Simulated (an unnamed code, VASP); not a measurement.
## Pd29Rh3 (Pd0.92Rh0.08, fcc substitutional solid solution) in two plane-wave programs

Aim: how closely do two programs agree when they are given the same cell, functional and k mesh? The cell is invented: As first built, before any earlier steps moved the atoms or strained the cell (in the runner's words): 2x2x2 conventional cells of the Pd type (32 atoms: 3 Rh, 29 Pd); Pd/Rh share their sites, one random draw; start lattice by linear mixing of the end members' cells; atoms moved at random by 0.02 A. It may not be a known or stable phase. Of the first pair: The structure shown is the start of the unnamed-code relaxation below; VASP solves that cell, so the two are compared at the walk's first step.

Method: plane waves, with VASP 6.6.1 beside it; PBE, in the unnamed code.

## 1. The structure

The cell holds 32 atoms: 3 Rh and 29 Pd. Its edges and angles: a = 7.770 Å, b = 7.770 Å, c = 7.770 Å, α = 90.0°, β = 90.0°, γ = 90.0°. It derives from Pd (Pd type, space group 225), repeated 2×2×2. As first built, before any earlier steps moved the atoms or strained the cell (in the runner's words): 2x2x2 conventional cells of the Pd type (32 atoms: 3 Rh, 29 Pd); Pd/Rh share their sites, one random draw; start lattice by linear mixing of the end members' cells; atoms moved at random by 0.02 A.

## 2. The unnamed code: relaxation, PBE

The unnamed code runs on its default PAW (the set named soft_2) files.

The two programs are compared at the cell with which this relaxation starts, whose forces are those of its first step.

input.yaml

```yaml
crystal:
  lattice:
    - [7.77043, 0.0, 0.0]
    - [0.0, 7.77043, 0.0]
    - [0.0, 0.0, 7.77043]
  atoms:
    - { symbol: Rh, position: [0.99674, 0.2507, 0.7504] }
    - { symbol: Rh, position: [0.24952, 0.99352, 0.74861] }
    - { symbol: Rh, position: [0.49988, 0.75029, 0.24606] }
    - { symbol: Pd, position: [0.99877, 0.99748, 0.99792] }
    - { symbol: Pd, position: [0.00273, 0.24792, 0.24992] }
    - { symbol: Pd, position: [0.25228, 0.9985, 0.24971] }
    - { symbol: Pd, position: [0.25028, 0.25016, 0.99685] }
    - { symbol: Pd, position: [0.0002, 0.0035, 0.49602] }
    - { symbol: Pd, position: [0.25221, 0.25031, 0.49835] }
    - { symbol: Pd, position: [0.00515, 0.50196, 0.99691] }
    - { symbol: Pd, position: [0.00019, 0.75148, 0.24951] }
    - { symbol: Pd, position: [0.25176, 0.49983, 0.25172] }
    - { symbol: Pd, position: [0.2537, 0.74826, 0.00052] }
    - { symbol: Pd, position: [0.99881, 0.50033, 0.49694] }
    - { symbol: Pd, position: [0.99851, 0.7495, 0.75231] }
    - { symbol: Pd, position: [0.25295, 0.49659, 0.74795] }
    - { symbol: Pd, position: [0.25167, 0.74487, 0.49881] }
    - { symbol: Pd, position: [0.49975, 0.00324, 0.00177] }
    - { symbol: Pd, position: [0.49916, 0.24905, 0.24936] }
    - { symbol: Pd, position: [0.75392, 0.9989, 0.24922] }
    - { symbol: Pd, position: [0.75091, 0.24969, 0.99949] }
    - { symbol: Pd, position: [0.49713, 0.99997, 0.49886] }
    - { symbol: Pd, position: [0.503, 0.25168, 0.74994] }
    - { symbol: Pd, position: [0.75172, 0.99913, 0.75271] }
    - { symbol: Pd, position: [0.74999, 0.2515, 0.49668] }
    - { symbol: Pd, position: [0.50089, 0.49565, 0.99476] }
    - { symbol: Pd, position: [0.74922, 0.49768, 0.25042] }
    - { symbol: Pd, position: [0.75578, 0.74786, 0.99839] }
    - { symbol: Pd, position: [0.50053, 0.50127, 0.49955] }
    - { symbol: Pd, position: [0.49947, 0.75181, 0.75134] }
    - { symbol: Pd, position: [0.74734, 0.4998, 0.75009] }
    - { symbol: Pd, position: [0.74729, 0.75067, 0.49779] }
kpoints:
  mp_grid: { grid: [3, 3, 3] }
hamiltonian:
  xc: pbe
scf:
  occupations: { method: methfessel_paxton, width: 0.15 }
output:
  forces: true
  stress: true
relax:
  f_tol: 0.02
  max_steps: 45
  cell: { stress_tol: 0.1 }
```

On the command line:

```bash
$ dft run input.yaml --threads 4 --pin off --max-ram 15360MiB --backend cpu --events-out ev --progress --plain --runs-dir out
```

Numbers of over 12 decimals in the logs are rounded to 6 here.

The log of the run:

```text
The last accepted step is kept in <dir> (removed where the run ends without a failure and the disk answers)
Engine: dft, aarch64-unknown-linux-gnu
Pseudopotentials: kind: paw
Pseudopotential: Rh, paw, valence charge 17, recommended cutoff 420 eV (normal), Rh.paw
Pseudopotential: Pd, paw, valence charge 18, recommended cutoff 420 eV (normal), Pd.paw
Functional definition: PBE
  parameter kappa = 0.804
  parameter beta = 0.066725
  exchange = pbe_x(kappa = kappa, mu = beta*pi^2/3)
  correlation = pbe_c(beta = beta)
Crystal: 32 atoms, lattice volume = 469.175 Å³
Basis set: ecut = 420 eV, 9093 PW (Γ), exchange–correlation on 108×108×108 points (8 copies of the dense FFT grid, shifted against one another)
Bands: 344, of which v1, the nominal top of the filled ones, is band 287 counted from 1 (286 counted from 0)
Symmetry: 1 space group operations
Space group: P1 (ITA 1), of the structure as read, at distance tolerance 7.8e-5 Å
k-points: 14 of 27 (time reversal used)
Non-local potential: Rh, projectors of the file, l = 0: 3, l = 1: 2, l = 2: 2, l = 3: 1
Non-local potential: Pd, projectors of the file, l = 0: 2, l = 1: 2, l = 2: 2, l = 3: 1
PAW form: soft (Blöchl's): semilocal exchange-correlation on the pseudo side does not see the compensation charge
PAW one-centre angular grid: Rh, 590 points (default); XC on 64 Gauss nodes
PAW one-centre angular grid: Pd, 590 points (default); XC on 64 Gauss nodes
Initial density: superposition of atomic densities (neutral atoms: chi_scale 0, normalization atom), corrected by the library's trained network
Initial wavefunctions: pseudopotential atomic-orbital guess
Functional: x = pbe(κ = 0.804, μ = 0.219515), c = pbe(β = 0.066725)
SCF iter   1: F=—  HF=-221420.001429 eV  |F-HF|=—  |Δ(HF+E_count)|=         —  Δρ=1.01e-2  dr2=6.49e-1  ethr=1.77e-3  ⟨swp⟩=5.0  Hψ=16453  notcnv=0  defer=235
preconditioner: auto → Kerker (q_TF=auto, 2.821 Å⁻¹)  [metal: Δε(μ)=0.003 eV  Ē_g=8.365 eV  σ=0.150 eV  W_gap=0.02  n_scr=178 (ndim 8)  ℏωp=30.5 eV  f_vac=0.000  D(μ)=84.72/eV (n_scr^D=1418)]
SCF iter   2: F=—  HF=-221419.981135 eV  |F-HF|=—  |Δ(HF+E_count)|=   2.03e-2  S|Δr|=    0.00e0  Δρ=4.50e-3  dr2=1.32e-1  ethr=1.13e-4  ⟨swp⟩=1.0  Hψ=5544  notcnv=0  defer=230
SCF iter   3: F=—  HF=-221419.977049 eV  |F-HF|=—  |Δ(HF+E_count)|=   4.09e-3  S|Δr|=    0.00e0  Δρ=7.34e-4  dr2=6.58e-3  ethr=2.31e-5  ⟨swp⟩=1.0  Hψ=4228  notcnv=0  defer=230
SCF iter   4: F=—  HF=-221419.976702 eV  |F-HF|=—  |Δ(HF+E_count)|=   3.47e-4  S|Δr|=    0.00e0  Δρ=1.94e-4  dr2=6.59e-4  ethr=1.15e-6  ⟨swp⟩=1.0  Hψ=4228  notcnv=0  defer=230
SCF iter   5: F=—  HF=-221419.976667 eV  |F-HF|=—  |Δ(HF+E_count)|=   3.45e-5  S|Δr|=    0.00e0  Δρ=7.29e-5  dr2=8.61e-5  ethr=1.15e-7  ⟨swp⟩=1.2  Hψ=4248  notcnv=0  defer=230
SCF iter   6: F=—  HF=-221419.977880 eV  |F-HF|=—  |Δ(HF+E_count)|=   1.21e-3  S|Δr|=    0.00e0  Δρ=2.40e-5  dr2=3.34e-6  ethr=1.50e-8  ⟨swp⟩=1.3  Hψ=4232  notcnv=0  defer=230
SCF iter   7: F=—  HF=-221419.977880 eV  |F-HF|=—  |Δ(HF+E_count)|=   2.63e-7  S|Δr|=    0.00e0  Δρ=1.05e-5  dr2=9.05e-7  ethr=5.84e-10  ⟨swp⟩=2.0  Hψ=6273  notcnv=0  defer=230
SCF iter   8: F=-221419.977880 eV  HF=-221419.977880 eV  |F-HF|=1.81e-8  |Δ(HF+E_count)|=   5.61e-8  S|Δr|=    0.00e0  Δρ=2.35e-6  dr2=3.19e-8  ethr=1.75e-11  ⟨swp⟩=2.0  Hψ=13156  notcnv=0
SCF 1 converged in 8 iterations: F = -221419.977880 eV  dr2 = 3.19e-8
  greatest PAW one-centre occupation: 1.000 electrons in one spin orbital (limit 2), on the Rh atom at site 0 (counted from 0), in its partial waves of l = 0
relax step   1: F+E_penalty+E_count = -221419.97787996 eV  Δ(F+E_penalty+E_count) = +0.000e0 eV  max|allowed force component| = 7.112e-1 eV/Å  Δτ_max = 0.0000 Å  P = +6.897 GPa  Ω = 469.175 Å³  (8 SCF iters, dr2 threshold 1.00e-7 eV, accepted)
[...]
relax step   3: F+E_penalty+E_count = -221420.55540816 eV  Δ(F+E_penalty+E_count) = -2.325e-1 eV  max|allowed force component| = 3.936e-2 eV/Å  Δτ_max = 0.0120 Å  P = -0.643 GPa  Ω = 487.716 Å³  energy of the carried Pulay correction = -8.109e-3 eV  (6 SCF iters, dr2 threshold 3.20e-6 eV, accepted)
[...]
relax step   4: F+E_penalty+E_count = -221420.56175863 eV  Δ(F+E_penalty+E_count) = -6.350e-3 eV  max|allowed force component| = 4.969e-3 eV/Å  Δτ_max = 0.0079 Å  P = -0.006 GPa  Ω = 485.918 Å³  energy of the carried Pulay correction = -7.336e-3 eV  (6 SCF iters, dr2 threshold 1.12e-6 eV, accepted)
[...]
relax step   5: F+E_penalty+E_count = -221420.56796138 eV  Δ(F+E_penalty+E_count) = -6.203e-3 eV  max|allowed force component| = 5.041e-3 eV/Å  Δτ_max = 0.0000 Å  P = -0.029 GPa  Ω = 485.918 Å³  stress off target by 3.62e-2 GPa  SCF on the basis re-selected at this cell (its energy is not comparable with the rows above)  (5 SCF iters)
basis re-selected at this cell: Δ(F+E_penalty+E_count) = -6.203e-3 eV, ΔP = -0.022 GPa vs the last step (what re-selecting the basis moved, of the pressure what is left beyond the Pulay correction that the steps carried, after the strain that the cell walked since its last selection, with what the two solves' SCF thresholds leave and, on support functions, any second-order correction that the steps lacked; it is no m [...]
SCF converged after 5 iterations
Stability not checked: this state was not tested for a lower state beside it, because cold or Methfessel-Paxton smearing, or corrected tetrahedra, fill the levels in a way that the test cannot read (fill_not_monotonic; see scf.lower_state_search)
Free energy (F): -221420.567961 eV
Harris-Foulkes:  -221420.567961 eV  (|F-HF|=5.82e-10)
Internal energy: -221420.418886 eV  (E = F + TS)
E sigma→0 (E₀):  -221420.530692 eV
Entropy (-TS):   -0.149076 eV (-4.659 meV/atom)
Fermi energy:    19.119505 eV
--- Per-component energies (eV) ---
  E_band       = -4683.349559
  E_kinetic    = 16595.872064
  E_local      = -56971.710331  (includes V_loc(G=0)·N_el)
  E_nonlocal   = 7361.458621
  E_hartree    = 22829.128639
  E_xc         = -5551.138713
  E_vxc        = -6964.477778  (∫ρ·V_xc dr)
  E_paw        = -119514.959619  (= ΣΔE_a)
  E_vpaw       = -10362.758786  (= ΣTr[D̂ρ^β])
  E_aug_tail   = 0.008095  (compensation charges beyond the density's cutoff)
  E_ewald      = -86169.077643
  E_smearing   = -0.149076  (= −TS)
  E_closure    = -0.000000  (closes the sum)
  Σ components = -221420.567961   (vs F -221420.567961, Δ=0.00e0)
--- Forces (eV/Å), atoms counted from 1 ---
  atom   1  Rh     0.00420644    -0.00362376     0.00054734
  atom   2  Rh    -0.00504098     0.00500913     0.00023402
  atom   3  Rh     0.00057579    -0.00137108     0.00058399
  atom   4  Pd    -0.00078424    -0.00022918    -0.00131018
  atom   5  Pd    -0.00031959    -0.00055433     0.00000472
  atom   6  Pd     0.00067074     0.00028562     0.00009931
  atom   7  Pd     0.00103094    -0.00095489    -0.00063487
  atom   8  Pd     0.00059209     0.00067137     0.00074359
  atom   9  Pd     0.00092468    -0.00067230     0.00006879
  atom  10  Pd     0.00088950     0.00039717     0.00101121
  atom  11  Pd    -0.00022399    -0.00006869    -0.00014805
  atom  12  Pd    -0.00108862     0.00052459    -0.00040074
  atom  13  Pd    -0.00115742     0.00102208     0.00112826
  atom  14  Pd     0.00098228     0.00036923    -0.00141365
  atom  15  Pd     0.00037602     0.00002499     0.00008852
  atom  16  Pd    -0.00047335    -0.00057571     0.00037673
  atom  17  Pd    -0.00083949     0.00010445    -0.00126590
  atom  18  Pd    -0.00070591     0.00097947     0.00037517
  atom  19  Pd     0.00058836    -0.00010333     0.00037444
  atom  20  Pd    -0.00092625    -0.00004090    -0.00007649
  atom  21  Pd    -0.00062425    -0.00035293     0.00006398
  atom  22  Pd    -0.00090452     0.00066848    -0.00037286
  atom  23  Pd    -0.00002046     0.00115034    -0.00010641
  atom  24  Pd    -0.00012304    -0.00031579     0.00023759
  atom  25  Pd    -0.00008140    -0.00038132    -0.00018992
  atom  26  Pd     0.00022064     0.00038151    -0.00029477
  atom  27  Pd    -0.00035944     0.00052199     0.00059228
  atom  28  Pd     0.00076508    -0.00036483    -0.00115653
  atom  29  Pd    -0.00021409     0.00014769     0.00000692
  atom  30  Pd     0.00078377    -0.00220754    -0.00017794
  atom  31  Pd     0.00053893     0.00000659     0.00024840
  atom  32  Pd     0.00074296    -0.00044819     0.00076530
  max |Σ_I F_I| component: 2.24e-6 eV/Å
--- Stress (GPa, compression-positive) ---
       -0.025393       0.005590       0.001446
        0.005590      -0.025257      -0.001065
        0.001446      -0.001065      -0.035617
  P = ⅓ Tr σ = -0.0288 GPa (-0.288 kbar)
--- Relaxed structure (4 steps of the walk, 4 accepted, 1 SCFs on fresh bases) ---
  F+E_penalty+E_count = -221420.56796138 eV   max|allowed force component| = 5.041e-3 eV/Å   (the final SCF, on the basis selected at the relaxed cell)
  cell:  # Å, volume = 485.9175 Å³
    - [7.866839, 0.00191347, -8.432807743855768e-5]
    - [0.00191347, 7.866804, 6.0512743184455416e-5]
    - [-8.432807743855768e-5, 6.0512743184455416e-5, 7.851705]
  atoms:
    - { symbol: Rh, position: [1.004597, 0.245526, 0.749016] }
    - { symbol: Rh, position: [0.246989, 1.003142, 0.749023] }
    - { symbol: Rh, position: [0.500574, 0.749583, 0.249015] }
    - { symbol: Pd, position: [1.002004, 1.000510, 0.996922] }
    - { symbol: Pd, position: [0.000765474, 0.249422, 0.249034] }
    - { symbol: Pd, position: [0.252241, 0.997875, 0.249028] }
    - { symbol: Pd, position: [0.249604, 0.248183, 0.996898] }
    - { symbol: Pd, position: [0.00197096, 0.000495522, 0.501139] }
    - { symbol: Pd, position: [0.249607, 0.248169, 0.501163] }
    - { symbol: Pd, position: [0.000870445, 0.497839, 0.997095] }
    - { symbol: Pd, position: [0.000844164, 0.749510, 0.249032] }
    - { symbol: Pd, position: [0.252098, 0.501297, 0.249045] }
    - { symbol: Pd, position: [0.251882, 0.751119, -0.00155422] }
    - { symbol: Pd, position: [1.000859, 0.497841, 0.500966] }
    - { symbol: Pd, position: [1.001932, 0.750750, 0.749031] }
    - { symbol: Pd, position: [0.249845, 0.498430, 0.749016] }
    - { symbol: Pd, position: [0.251881, 0.751142, 0.499614] }
    - { symbol: Pd, position: [0.499001, -0.00171996, -0.00152153] }
    - { symbol: Pd, position: [0.500588, 0.249309, 0.249019] }
    - { symbol: Pd, position: [0.748879, 0.998076, 0.249023] }
    - { symbol: Pd, position: [0.752325, 0.249256, 0.997126] }
    - { symbol: Pd, position: [0.499011, 0.998285, 0.499573] }
    - { symbol: Pd, position: [0.499390, 0.248151, 0.749032] }
    - { symbol: Pd, position: [0.751737, 1.000324, 0.749031] }
    - { symbol: Pd, position: [0.752306, 0.249259, 0.500925] }
    - { symbol: Pd, position: [0.500584, 0.500998, 0.999926] }
    - { symbol: Pd, position: [0.749193, 0.500936, 0.249016] }
    - { symbol: Pd, position: [0.749118, 0.749566, 0.999956] }
    - { symbol: Pd, position: [0.500595, 0.501007, 0.498129] }
    - { symbol: Pd, position: [0.498660, 0.751539, 0.749032] }
    - { symbol: Pd, position: [0.752391, 0.497716, 0.749027] }
    - { symbol: Pd, position: [0.749109, 0.749565, 0.498101] }
```

It took 5.8 min on 4 threads of Arm Neoverse V2, shared host; peak memory 4 GiB.

## 3. VASP: single point, PBE, start cell, pair 1

The same cell, functional, mesh and smearing now go to VASP, with its own data sets.

Lines of VASP's logs that name or quote its potential files are left out.

INCAR

```
SYSTEM = Pd29Rh3
PREC = Accurate
ENCUT = 400
EDIFF = 1E-06
NELM = 120
ISMEAR = 1
SIGMA = 0.15
LREAL = Auto
ALGO = Normal
GGA = PE
NBANDS = 196
LASPH = .TRUE.
LORBIT = 11
LWAVE = .FALSE.
LCHARG = .FALSE.
ISIF = 2
GGA_COMPAT = .FALSE.
KPAR = 4
```

POSCAR

```
Pd29Rh3
1.0
    7.7704300000      0.0000000000      0.0000000000
    0.0000000000      7.7704300000      0.0000000000
    0.0000000000      0.0000000000      7.7704300000
Rh Pd
3 29
Direct
    0.9967402061      0.2506939770      0.7503960527
    0.2495228707      0.9935228810      0.7486072199
    0.4998822459      0.7502930983      0.2460610288
    0.9987735556      0.9974737563      0.9979241818
    0.0027282917      0.2479142081      0.2499218190
    0.2522769010      0.9985033003      0.2497159102
    0.2502821594      0.2501663357      0.9968560298
    0.0002059088      0.0035004498      0.4960214557
    0.2522125545      0.2503078980      0.4983507991
    0.0051477203      0.5019542033      0.9969075070
    0.0001930395      0.7514770740      0.2495100014
    0.2517621290      0.4998307687      0.2517235211
    0.2537053934      0.7482597488      0.0005147720
    0.9988121635      0.5003326714      0.4969351760
    0.9985161696      0.7494952017      0.7523135785
    0.2529461047      0.4965877049      0.7479508856
    0.2516720439      0.7448751227      0.4988140939
    0.4997535529      0.0032430638      0.0017759635
    0.4991615651      0.2490467066      0.2493555698
    0.7539222411      0.9989022487      0.2492140075
    0.7509108248      0.2496901716      0.9994942365
    0.4971282156      0.9999704006      0.4988655711
    0.5029966167      0.2516849132      0.7499456272
    0.7517215907      0.9991338961      0.7527125268
    0.7499842351      0.2515047430      0.4966777900
    0.5008860514      0.4956482460      0.9947583338
    0.7492249464      0.4976815955      0.2504237217
    0.7557754204      0.7478608005      0.9983874766
    0.5005257109      0.5012721304      0.4995476441
    0.4994704283      0.7518116758      0.7513355117
    0.7473460285      0.4998050301      0.7500871895
    0.7472945513      0.7506663080      0.4977845499
```

KPOINTS

```
Automatic mesh
0
Gamma
3 3 3
0 0 0
```

The projector-augmented-wave data sets are Rh_pv and Pd (PBE family, release 64).

On the command line:

```bash
$ mpirun -np 4 vasp_std
```

The log of the run:

```text
[banner, memory and clock lines left out]
running    4 mpi-ranks, on    1 nodes
[...]
LDA part: xc-table for (Slater+PW92), standard interpolation
 POSCAR, INCAR and KPOINTS ok, starting setup
[...]
entering main loop
       N       E                     dE             d eps       ncg     rms          rms(c)
DAV:   1     0.238543761666E+04    0.23854E+04   -0.14991E+05  5912   0.140E+03
DAV:   2    -0.579078430664E+02   -0.24433E+04   -0.23390E+04  5768   0.379E+02
DAV:   3    -0.177699041864E+03   -0.11979E+03   -0.10581E+03  6144   0.792E+01
DAV:   4    -0.181573421304E+03   -0.38744E+01   -0.38029E+01  5824   0.135E+01
[...]
DAV:  23    -0.171769500119E+03    0.37106E-05   -0.33337E-05  5840   0.276E-02    0.271E-02
DAV:  24    -0.171769495046E+03    0.50724E-05   -0.13474E-05  5632   0.191E-02    0.126E-02
DAV:  25    -0.171769494753E+03    0.29345E-06   -0.33908E-06  3284   0.907E-03
   1 F= -.17176949E+03 E0= -.17172333E+03  d E =-.138498E+00
```

From OUTCAR (step 3):

```text
  Total       17.9314722     17.9464183     17.5090649     -0.0996340      0.0209846     -0.0364872
  in kB       61.2338227     61.2848619     59.7913526     -0.3402380      0.0716598     -0.1245996
  external PRESSURE =      60.7700124 kB  Pullay stress =       0.0000000 kB

 POSITION                                       TOTAL-FORCE (eV/Angst)
 -----------------------------------------------------------------------------------
      7.74510      1.94800      5.83090         0.461826     -0.297575     -0.156504
      1.93890      7.72010      5.81700        -0.271848      0.648316     -0.016589
      3.88430      5.83010      1.91200         0.207095     -0.115773      0.051670
      7.76090      7.75080      7.75430         0.506727      0.375395     -0.136259
      0.02120      1.92640      1.94200        -0.039994      0.226404     -0.262161
      1.96030      7.75880      1.94040        -0.034415     -0.112488     -0.103155
      1.94480      1.94390      7.74600        -0.278592     -0.283535     -0.176166
      0.00160      0.02720      3.85430         0.201980     -0.215688      0.676905
      1.95980      1.94500      3.87240        -0.277307     -0.193717      0.474335
      0.04000      3.90040      7.74640        -0.252020     -0.449298      0.116332
      0.00150      5.83930      1.93880         0.099854     -0.219624      0.034151
      1.95630      3.88390      1.95600         0.109157      0.117596     -0.282594
      1.97140      5.81430      0.00400         0.036175      0.182757     -0.046370
      7.76120      3.88780      3.86140         0.009028     -0.147293      0.398445
[...]
-----------------------------------------------------------------------------------
    total drift:                                0.001659      0.000220      0.002415

  FREE ENERGIE OF THE ION-ELECTRON SYSTEM (eV)
  ---------------------------------------------------
  free  energy   TOTEN  =      -171.7694947528 eV

  energy  without entropy=     -171.6309964433  energy(sigma->0) =     -171.72332865

[... 3 further parts left out ...]
[key lines of the parts left out:]
E-fermi :   9.9757
```

This run has no spin polarisation. Its electron count is odd, so without a moment it is a metal by construction.

## 4. Side by side

Known differences besides the potentials themselves: the data sets hold 573 valence electrons in the unnamed code (on its default PAW (the set named soft_2) files) and 335 in VASP; the cutoff is 420 eV in the unnamed code and 400 eV in VASP (PREC = Accurate, projectors in real space). Total energies have different zeros and are not compared.

Forces on 7 of the 32 atoms, those with the largest forces and the largest differences (eV/Å; atoms numbered as in POSCAR):

```csv
atom,"unnamed code x, y, z","VASP x, y, z"
Rh2,"-0.272, 0.649, -0.018","-0.272, 0.648, -0.017"
Pd4,"0.514, 0.379, -0.137","0.507, 0.375, -0.136"
Pd8,"0.205, -0.219, 0.686","0.202, -0.216, 0.677"
Pd15,"0.335, 0.035, -0.505","0.330, 0.035, -0.499"
Pd23,"-0.258, -0.553, -0.201","-0.255, -0.547, -0.199"
Pd26,"0.027, 0.459, 0.609","0.027, 0.454, 0.602"
Pd28,"-0.711, -0.032, 0.367","-0.702, -0.032, 0.363"
```

The forces differ by 3.3 meV/Å r.m.s., which is 1.2 % of the r.m.s. force of 0.270 eV/Å (both taken over all components).

(Part 1 of 2 ends here.)

[Lines on the potential files, build, host, timing and source positions are cut from VASP's logs without a mark.]

[Logs are printed without paths, hosts, clocks, repeated set-up lines and the standing remarks that a program may print on its own settings, such as how far it seeks lower states.]

[Hosts, paths, dates, database ids (printed as entryN), source tags and the programs' standing remarks are cut or masked in the printed files.]

[VASP runs that did not converge can be left out without a line of their own.]
